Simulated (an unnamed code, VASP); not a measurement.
# ZrO2 (amorphous ZrO2 at 5.04 g/cm^3) in two plane-wave programs

One calculation is typed for both programs; each brings its own data sets. How far apart do they land? Of the first pair: The structure shown is the start of the unnamed-code relaxation below; VASP solves that cell, so the two are compared at the walk's first step.

Calculated with the unnamed code; plane waves, with VASP 6.6.1 beside it; PBE.

## Step 1: Set-up

The cell holds 84 atoms: 28 Zr and 56 O. Its edges and angles: a = 10.434 Å, b = 10.434 Å, c = 10.434 Å, α = 90.0°, β = 90.0°, γ = 90.0°. As first built, before any earlier steps moved the atoms or strained the cell (in the runner's words): 84 atoms (28 Zr, 56 O) placed at random at 5.04 g/cm^3, melted at 5000 K for 10 ps at fixed volume with the Morse and Coulomb pair potential with partial charges (Pedone, Malavasi, Menziani, Cormack and Segre, J. Phys. Chem. B 110, 11780 (2006)). Quenched from 5000 K to 300 K at 50 K/ps and fixed volume, held 5 ps, then minimised at fixed cell.

## Step 2: unnamed code: relaxation, PBE

The unnamed code runs on its default PAW (the set named soft_2) files.

The two programs are compared at the cell with which this relaxation starts, whose forces are those of its first step.

The input, input.yaml:

```yaml
crystal:
  lattice:
    - [10.4337, 0.0, 0.0]
    - [0.0, 10.4337, 0.0]
    - [0.0, 0.0, 10.4337]
  atoms:
    - { symbol: Zr, position: [0.99066, 0.28765, 0.70364] }
    - { symbol: Zr, position: [0.93684, 0.9497, 0.39571] }
    - { symbol: Zr, position: [0.73393, 0.04604, 0.86] }
    - { symbol: Zr, position: [0.43876, 0.03665, 0.75366] }
    - { symbol: Zr, position: [0.26231, 0.42266, 0.31454] }
    - { symbol: Zr, position: [0.61661, 0.51671, 0.28467] }
    - { symbol: Zr, position: [0.36195, 0.12857, 0.1192] }
    - { symbol: Zr, position: [0.3953, 0.65841, 0.48874] }
    - { symbol: Zr, position: [0.70889, 0.73907, 0.53125] }
    - { symbol: Zr, position: [0.67485, 0.49181, 0.69775] }
    - { symbol: Zr, position: [0.92079, 0.30987, 0.33906] }
    - { symbol: Zr, position: [0.50974, 0.72941, 0.85679] }
    - { symbol: Zr, position: [0.67986, 0.80809, 0.16642] }
    - { symbol: Zr, position: [0.28706, 0.40272, 0.68621] }
    - { symbol: Zr, position: [0.44126, 0.97052, 0.39607] }
    - { symbol: Zr, position: [0.69451, 0.1015, 0.23016] }
    - { symbol: Zr, position: [0.20686, 0.72798, 0.80876] }
    - { symbol: Zr, position: [0.6706, 0.22675, 0.53728] }
    - { symbol: Zr, position: [0.51533, 0.34017, 0.98265] }
    - { symbol: Zr, position: [0.14108, 0.35623, 0.03863] }
    - { symbol: Zr, position: [0.84165, 0.69287, 0.91215] }
    - { symbol: Zr, position: [0.99068, 0.92774, 0.7013] }
    - { symbol: Zr, position: [0.2048, 0.15211, 0.49802] }
    - { symbol: Zr, position: [0.02918, 0.60753, 0.52718] }
    - { symbol: Zr, position: [0.31876, 0.74162, 0.15548] }
    - { symbol: Zr, position: [0.82288, 0.36768, 0.00774] }
    - { symbol: Zr, position: [0.01305, 0.63756, 0.21124] }
    - { symbol: Zr, position: [0.10752, 0.96919, 0.05931] }
    - { symbol: O, position: [0.65829, 0.72708, 0.98517] }
    - { symbol: O, position: [0.33811, 0.3371, 0.13099] }
    - { symbol: O, position: [0.02234, 0.01554, 0.23176] }
    - { symbol: O, position: [0.86093, 0.72041, 0.11254] }
    - { symbol: O, position: [0.21162, 0.57681, 0.44657] }
    - { symbol: O, position: [0.71583, 0.36876, 0.38181] }
    - { symbol: O, position: [0.18888, 0.21985, 0.6932] }
    - { symbol: O, position: [0.51201, 0.68315, 0.18653] }
    - { symbol: O, position: [0.53702, 0.34238, 0.64334] }
    - { symbol: O, position: [0.36593, 0.8455, 0.75496] }
    - { symbol: O, position: [0.74506, 0.99988, 0.05899] }
    - { symbol: O, position: [0.69354, 0.2441, 0.91585] }
    - { symbol: O, position: [0.3065, 0.10395, 0.32003] }
    - { symbol: O, position: [0.62597, 0.09204, 0.68575] }
    - { symbol: O, position: [0.57443, 0.12142, 0.40072] }
    - { symbol: O, position: [0.79542, 0.50578, 0.86438] }
    - { symbol: O, position: [0.17566, 0.15505, 0.0418] }
    - { symbol: O, position: [0.53696, 0.95035, 0.21947] }
    - { symbol: O, position: [0.5289, 0.82319, 0.50154] }
    - { symbol: O, position: [0.71353, 0.67955, 0.3357] }
    - { symbol: O, position: [0.90744, 0.1054, 0.74966] }
    - { symbol: O, position: [0.80074, 0.33532, 0.6455] }
    - { symbol: O, position: [0.08727, 0.7571, 0.64977] }
    - { symbol: O, position: [0.96838, 0.50369, 0.3615] }
    - { symbol: O, position: [0.11806, 0.91675, 0.8625] }
    - { symbol: O, position: [0.03592, 0.6628, 0.88692] }
    - { symbol: O, position: [0.43338, 0.51029, 0.34843] }
    - { symbol: O, position: [0.20745, 0.56443, 0.18427] }
    - { symbol: O, position: [0.57987, 0.57898, 0.53381] }
    - { symbol: O, position: [0.10753, 0.31709, 0.24873] }
    - { symbol: O, position: [0.97052, 0.47277, 0.0965] }
    - { symbol: O, position: [0.07493, 0.00464, 0.53208] }
    - { symbol: O, position: [0.36346, 0.04834, 0.5684] }
    - { symbol: O, position: [0.42392, 0.16718, 0.91122] }
    - { symbol: O, position: [0.08944, 0.46183, 0.65968] }
    - { symbol: O, position: [0.3066, 0.93978, 0.09217] }
    - { symbol: O, position: [0.29121, 0.33173, 0.49111] }
    - { symbol: O, position: [0.98875, 0.31086, 0.90567] }
    - { symbol: O, position: [0.2615, 0.40644, 0.88442] }
    - { symbol: O, position: [0.33494, 0.80028, 0.35154] }
    - { symbol: O, position: [0.99702, 0.75395, 0.38069] }
    - { symbol: O, position: [0.0306, 0.26035, 0.49987] }
    - { symbol: O, position: [0.65849, 0.7, 0.7283] }
    - { symbol: O, position: [0.53204, 0.50027, 0.85441] }
    - { symbol: O, position: [0.65333, 0.4406, 0.10298] }
    - { symbol: O, position: [0.56471, 0.93269, 0.86637] }
    - { symbol: O, position: [0.82634, 0.1403, 0.4093] }
    - { symbol: O, position: [0.85218, 0.87692, 0.83818] }
    - { symbol: O, position: [0.83116, 0.24682, 0.16992] }
    - { symbol: O, position: [0.84546, 0.88106, 0.56383] }
    - { symbol: O, position: [0.33999, 0.70227, 0.95875] }
    - { symbol: O, position: [0.84059, 0.60035, 0.59251] }
    - { symbol: O, position: [0.33032, 0.60227, 0.6773] }
    - { symbol: O, position: [0.76663, 0.92504, 0.30256] }
    - { symbol: O, position: [0.12061, 0.78538, 0.13078] }
    - { symbol: O, position: [0.54619, 0.20096, 0.1361] }
kpoints:
  mp_grid: { grid: [1, 1, 1] }
hamiltonian:
  xc: pbe
scf:
  occupations: { method: fixed }
output:
  forces: true
relax:
  f_tol: 0.05
  max_steps: 150
  cell: {}
```

On the command line:

```
$ dft run input.yaml --threads 4 --pin off --max-ram 8192MiB --backend cpu --events-out ev --progress --plain --runs-dir out
```

Numbers of over 12 decimals in the logs are rounded to 6 here.

The log of the run:

```text
Engine: dft, aarch64-unknown-linux-gnu
Pseudopotentials: kind: paw
Pseudopotential: Zr, paw, valence charge 12, recommended cutoff 420 eV (normal), Zr.paw
Pseudopotential: O, paw, valence charge 6, recommended cutoff 420 eV (normal), O.paw
Functional definition: PBE
  parameter kappa = 0.804
  parameter beta = 0.066725
  exchange = pbe_x(kappa = kappa, mu = beta*pi^2/3)
  correlation = pbe_c(beta = beta)
Crystal: 84 atoms, lattice volume = 1135.834 Å³
Basis set: ecut = 420 eV, 22119 PW (Γ), exchange–correlation on 144×144×144 points (8 copies of the dense FFT grid, shifted against one another)
Bands: 420, of which v1, the nominal top of the filled ones, is band 336 counted from 1 (335 counted from 0)
Symmetry: 1 space group operations
Space group: P1 (ITA 1), of the structure as read, at distance tolerance 1.0e-4 Å
k-points: 1
Non-local potential: Zr, projectors of the file, l = 0: 3, l = 1: 2, l = 2: 2, l = 3: 2
Non-local potential: O, projectors of the file, l = 0: 2, l = 1: 2, l = 2: 1
PAW form: soft (Blöchl's): semilocal exchange-correlation on the pseudo side does not see the compensation charge
PAW one-centre angular grid: Zr, 590 points (default); XC on 64 Gauss nodes
PAW one-centre angular grid: O, 110 points (default); XC on 64 Gauss nodes
Initial density: superposition of atomic densities (neutral atoms: chi_scale 0, normalization atom), corrected by the library's trained network
Initial wavefunctions: pseudopotential atomic-orbital guess
Functional: x = pbe(κ = 0.804, μ = 0.219515), c = pbe(β = 0.066725)
SCF iter   1: F=—  HF=-149055.915508 eV  |F-HF|=—  |Δ(HF+E_count)|=         —  Δρ=4.16e-3  dr2=1.91e-1  ethr=1.77e-3  ⟨swp⟩=4.0  Hψ=1282  notcnv=0  defer=82
preconditioner: auto → Resta (q_TF=auto, 2.500 Å⁻¹)  ε∞=3.9  [insulator: Δε(μ)=2.993 eV  Ē_g=16.021 eV  n_scr=304 (ndim 8)  ℏωp=27.3 eV  f_vac=0.054  ε∞_Penn≈3.9]
SCF iter   2: F=—  HF=-149055.888300 eV  |F-HF|=—  |Δ(HF+E_count)|=   2.72e-2  Δρ=2.23e-3  dr2=3.24e-2  ethr=2.84e-5  ⟨swp⟩=2.0  Hψ=786  notcnv=0  defer=82
SCF iter   3: F=—  HF=-149055.889088 eV  |F-HF|=—  |Δ(HF+E_count)|=   7.89e-4  Δρ=1.01e-3  dr2=9.17e-3  ethr=4.82e-6  ⟨swp⟩=3.0  Hψ=549  notcnv=0  defer=82
SCF iter   4: F=—  HF=-149055.890766 eV  |F-HF|=—  |Δ(HF+E_count)|=   1.68e-3  Δρ=2.59e-4  dr2=7.18e-4  ethr=1.36e-6  ⟨swp⟩=2.0  Hψ=518  notcnv=0  defer=82
SCF iter   5: F=—  HF=-149055.891071 eV  |F-HF|=—  |Δ(HF+E_count)|=   3.05e-4  Δρ=1.95e-4  dr2=4.06e-4  ethr=1.07e-7  ⟨swp⟩=2.0  Hψ=568  notcnv=0  defer=81
SCF iter   6: F=—  HF=-149055.891046 eV  |F-HF|=—  |Δ(HF+E_count)|=   2.52e-5  Δρ=5.38e-5  dr2=2.85e-5  ethr=6.05e-8  ⟨swp⟩=2.0  Hψ=519  notcnv=0  defer=79
SCF iter   7: F=—  HF=-149055.893808 eV  |F-HF|=—  |Δ(HF+E_count)|=   2.76e-3  Δρ=3.26e-5  dr2=1.17e-5  ethr=4.23e-9  ⟨swp⟩=2.0  Hψ=748  notcnv=0  defer=78
SCF iter   8: F=—  HF=-149055.893808 eV  |F-HF|=—  |Δ(HF+E_count)|=   3.30e-7  Δρ=9.63e-6  dr2=1.02e-6  ethr=1.75e-9  ⟨swp⟩=2.0  Hψ=567  notcnv=0  defer=78
SCF iter   9: F=—  HF=-149055.893809 eV  |F-HF|=—  |Δ(HF+E_count)|=   1.19e-6  Δρ=3.63e-6  dr2=1.78e-7  ethr=1.52e-10  ⟨swp⟩=2.0  Hψ=519  notcnv=0  defer=78
SCF iter  10: F=—  HF=-149055.893810 eV  |F-HF|=—  |Δ(HF+E_count)|=   1.75e-7  Δρ=3.86e-6  dr2=1.60e-7  ethr=1.49e-11  ⟨swp⟩=4.0  Hψ=1262  notcnv=0
SCF iter  11: F=-149055.893810 eV  HF=-149055.893810 eV  |F-HF|=7.51e-9  |Δ(HF+E_count)|=   6.20e-9  Δρ=7.45e-7  dr2=5.71e-9  ethr=1.49e-11  ⟨swp⟩=2.0  Hψ=1167  notcnv=0
SCF 1 converged in 11 iterations: F = -149055.893810 eV  dr2 = 5.71e-9
  greatest PAW one-centre occupation: 0.995 electrons in one spin orbital (limit 2), on the Zr atom at site 5 (counted from 0), in its partial waves of l = 0
relax step   1: F+E_penalty+E_count = -149055.89380967 eV  Δ(F+E_penalty+E_count) = +0.000e0 eV  max|allowed force component| = 1.728e0 eV/Å  Δτ_max = 0.0000 Å  P = -5.916 GPa  Ω = 1135.834 Å³  (11 SCF iters, dr2 threshold 1.00e-7 eV, accepted)
Crystal: 84 atoms, lattice volume = 1072.289 Å³
Basis set: ecut = 420 eV, 20941 PW (Γ), exchange–correlation on 144×144×144 points (8 copies of the dense FFT grid, shifted against one another)
Initial density: handed on by an earlier stage of this run
Initial wavefunctions: those handed on with the density
iter 1 solved again at ethr=1.80e-4 eV; its pass at ethr=3.10e-3 eV (dr2=1.21e0 eV) is discarded
SCF iter   1: F=—  HF=-149057.818310 eV  |F-HF|=—  |Δ(HF+E_count)|=         —  Δρ=1.33e-2  dr2=1.20e0  ethr=1.80e-4  ⟨swp⟩=2.0  Hψ=1497  notcnv=0  defer=76
preconditioner: auto → Resta (q_TF=auto, 2.524 Å⁻¹)  ε∞=4.0  [insulator: Δε(μ)=3.431 eV  Ē_g=16.286 eV  n_scr=274 (ndim 8)  ℏωp=28.1 eV  f_vac=0.033  ε∞_Penn≈4.0]
SCF iter   2: F=—  HF=-149057.636386 eV  |F-HF|=—  |Δ(HF+E_count)|=   1.82e-1  Δρ=6.62e-3  dr2=2.91e-1  ethr=1.79e-4  ⟨swp⟩=2.0  Hψ=520  notcnv=0  defer=82
[...]
atom  61  O      0.00458065    -0.00111020    -0.00093203
  atom  62  O     -0.00432917    -0.00640042    -0.00051182
  atom  63  O     -0.00620036     0.00735291    -0.00336764
  atom  64  O     -0.01254633    -0.00688303    -0.00025763
  atom  65  O     -0.00715423    -0.00395742    -0.00301332
  atom  66  O      0.00246087     0.00256028     0.00117458
  atom  67  O     -0.00496060    -0.00116983    -0.00164939
  atom  68  O      0.00018810     0.00480555    -0.00682232
  atom  69  O     -0.01025912     0.00562174     0.00128217
  atom  70  O      0.00034928    -0.00069869    -0.00427165
  atom  71  O      0.00059310     0.00471604     0.00504565
  atom  72  O     -0.00173802     0.00229799    -0.00069432
  atom  73  O      0.00012968     0.00595508     0.00258036
  atom  74  O      0.00154459    -0.00099964     0.00580219
  atom  75  O     -0.00002557    -0.00729323    -0.00246371
  atom  76  O      0.00554217    -0.00336071    -0.00271005
  atom  77  O      0.00268400    -0.00380134     0.00018257
  atom  78  O      0.00030925     0.00337916    -0.00423798
  atom  79  O     -0.00282363    -0.00002763     0.00496929
  atom  80  O      0.00166662     0.00539695    -0.00170819
  atom  81  O     -0.00368332     0.00621451    -0.00379648
  atom  82  O      0.00602569     0.00068410     0.00569323
  atom  83  O     -0.01084741    -0.00306593     0.00307673
  atom  84  O     -0.00227249     0.00125848    -0.00140957
  max |Σ_I F_I| component: 5.22e-6 eV/Å
--- Stress (GPa, compression-positive) ---
       -0.025874       0.002157       0.011231
        0.002157       0.001062      -0.007340
        0.011231      -0.007340      -0.001484
  P = ⅓ Tr σ = -0.0088 GPa (-0.088 kbar)
--- Relaxed structure (15 steps of the walk, 15 accepted, 2 SCFs on fresh bases) ---
  F+E_penalty+E_count = -149059.36617029 eV   max|allowed force component| = 3.026e-2 eV/Å   (the final SCF, on the basis selected at the relaxed cell)
  cell:  # Å, volume = 1078.5659 Å³
    - [10.163288, 0.125345, 0.246040]
    - [0.125345, 10.483934, 0.108205]
    - [0.246040, 0.108205, 10.131014]
  atoms:
    - { symbol: Zr, position: [0.983772, 0.293907, 0.703635] }
    - { symbol: Zr, position: [0.934665, 0.960351, 0.393374] }
    - { symbol: Zr, position: [0.732382, 0.049619, 0.869333] }
    - { symbol: Zr, position: [0.439582, 0.021105, 0.771998] }
    - { symbol: Zr, position: [0.230674, 0.434394, 0.310621] }
    - { symbol: Zr, position: [0.616043, 0.525307, 0.278085] }
    - { symbol: Zr, position: [0.379803, 0.098017, 0.129000] }
    - { symbol: Zr, position: [0.400166, 0.659669, 0.484439] }
    - { symbol: Zr, position: [0.730212, 0.748094, 0.497308] }
    - { symbol: Zr, position: [0.671157, 0.498598, 0.688125] }
    - { symbol: Zr, position: [0.913664, 0.314805, 0.337922] }
    - { symbol: Zr, position: [0.530800, 0.719985, 0.866051] }
    - { symbol: Zr, position: [0.687960, 0.821985, 0.159210] }
    - { symbol: Zr, position: [0.296369, 0.398066, 0.676068] }
    - { symbol: Zr, position: [0.448078, 0.964164, 0.407365] }
    - { symbol: Zr, position: [0.695272, 0.116057, 0.233702] }
    - { symbol: Zr, position: [0.216288, 0.721572, 0.817250] }
    - { symbol: Zr, position: [0.649536, 0.229184, 0.545859] }
    - { symbol: Zr, position: [0.497155, 0.340595, 0.976038] }
    - { symbol: Zr, position: [0.160443, 0.312185, 0.022485] }
    - { symbol: Zr, position: [0.875640, 0.681309, 0.921507] }
    - { symbol: Zr, position: [0.988391, 0.929306, 0.707763] }
    - { symbol: Zr, position: [0.206586, 0.152312, 0.503264] }
    - { symbol: Zr, position: [0.029900, 0.609308, 0.538682] }
    - { symbol: Zr, position: [0.321799, 0.723361, 0.168372] }
    - { symbol: Zr, position: [0.809407, 0.380601, 0.00410699] }
    - { symbol: Zr, position: [-0.010082, 0.651450, 0.215857] }
    - { symbol: Zr, position: [0.103271, 0.946266, 0.069394] }
    - { symbol: O, position: [0.681968, 0.712236, 0.988704] }
    - { symbol: O, position: [0.336424, 0.327661, 0.127540] }
    - { symbol: O, position: [-0.00635964, 0.025640, 0.217323] }
    - { symbol: O, position: [0.895132, 0.787737, 0.096431] }
    - { symbol: O, position: [0.214109, 0.581873, 0.450718] }
    - { symbol: O, position: [0.713516, 0.373656, 0.370834] }
    - { symbol: O, position: [0.182832, 0.222701, 0.697806] }
    - { symbol: O, position: [0.526031, 0.712530, 0.192221] }
    - { symbol: O, position: [0.518019, 0.357354, 0.632636] }
    - { symbol: O, position: [0.378026, 0.838304, 0.770424] }
    - { symbol: O, position: [0.743174, 1.008563, 0.064368] }
    - { symbol: O, position: [0.686509, 0.255163, 0.909696] }
    - { symbol: O, position: [0.299403, 0.089968, 0.324880] }
    - { symbol: O, position: [0.616450, 0.095892, 0.695422] }
    - { symbol: O, position: [0.567344, 0.126510, 0.407369] }
    - { symbol: O, position: [0.815653, 0.510894, 0.838568] }
    - { symbol: O, position: [0.185078, 0.128175, 0.041156] }
    - { symbol: O, position: [0.527616, 0.970642, 0.213388] }
    - { symbol: O, position: [0.536203, 0.820258, 0.505957] }
    - { symbol: O, position: [0.752554, 0.666289, 0.293261] }
    - { symbol: O, position: [0.908655, 0.107237, 0.764273] }
    - { symbol: O, position: [0.794698, 0.332663, 0.634297] }
    - { symbol: O, position: [0.082084, 0.749758, 0.663959] }
    - { symbol: O, position: [0.997738, 0.497733, 0.364838] }
[...]
- { symbol: O, position: [0.833480, 0.254170, 0.162418] }
    - { symbol: O, position: [0.837929, 0.889514, 0.578078] }
    - { symbol: O, position: [0.351408, 0.677472, 0.970180] }
    - { symbol: O, position: [0.833734, 0.593981, 0.576702] }
    - { symbol: O, position: [0.331020, 0.598018, 0.676611] }
    - { symbol: O, position: [0.746729, 0.915744, 0.328886] }
    - { symbol: O, position: [0.127846, 0.795036, 0.189152] }
    - { symbol: O, position: [0.548371, 0.204141, 0.138149] }
```

Wall time 3.9 min (4 threads of Arm Neoverse V1, shared host); peak memory 1.5 GiB.

(Part 1 of 2 ends here.)

[Lines on the potential files, build, host, timing and source positions are cut from VASP's logs without a mark.]

[Logs are printed without paths, hosts, clocks, repeated set-up lines and the standing remarks that a program may print on its own settings, such as how far it seeks lower states.]

[Hosts, paths, dates, database ids (printed as entryN), source tags and the programs' standing remarks are cut or masked in the printed files.]

[VASP runs that did not converge can be left out without a line of their own.]
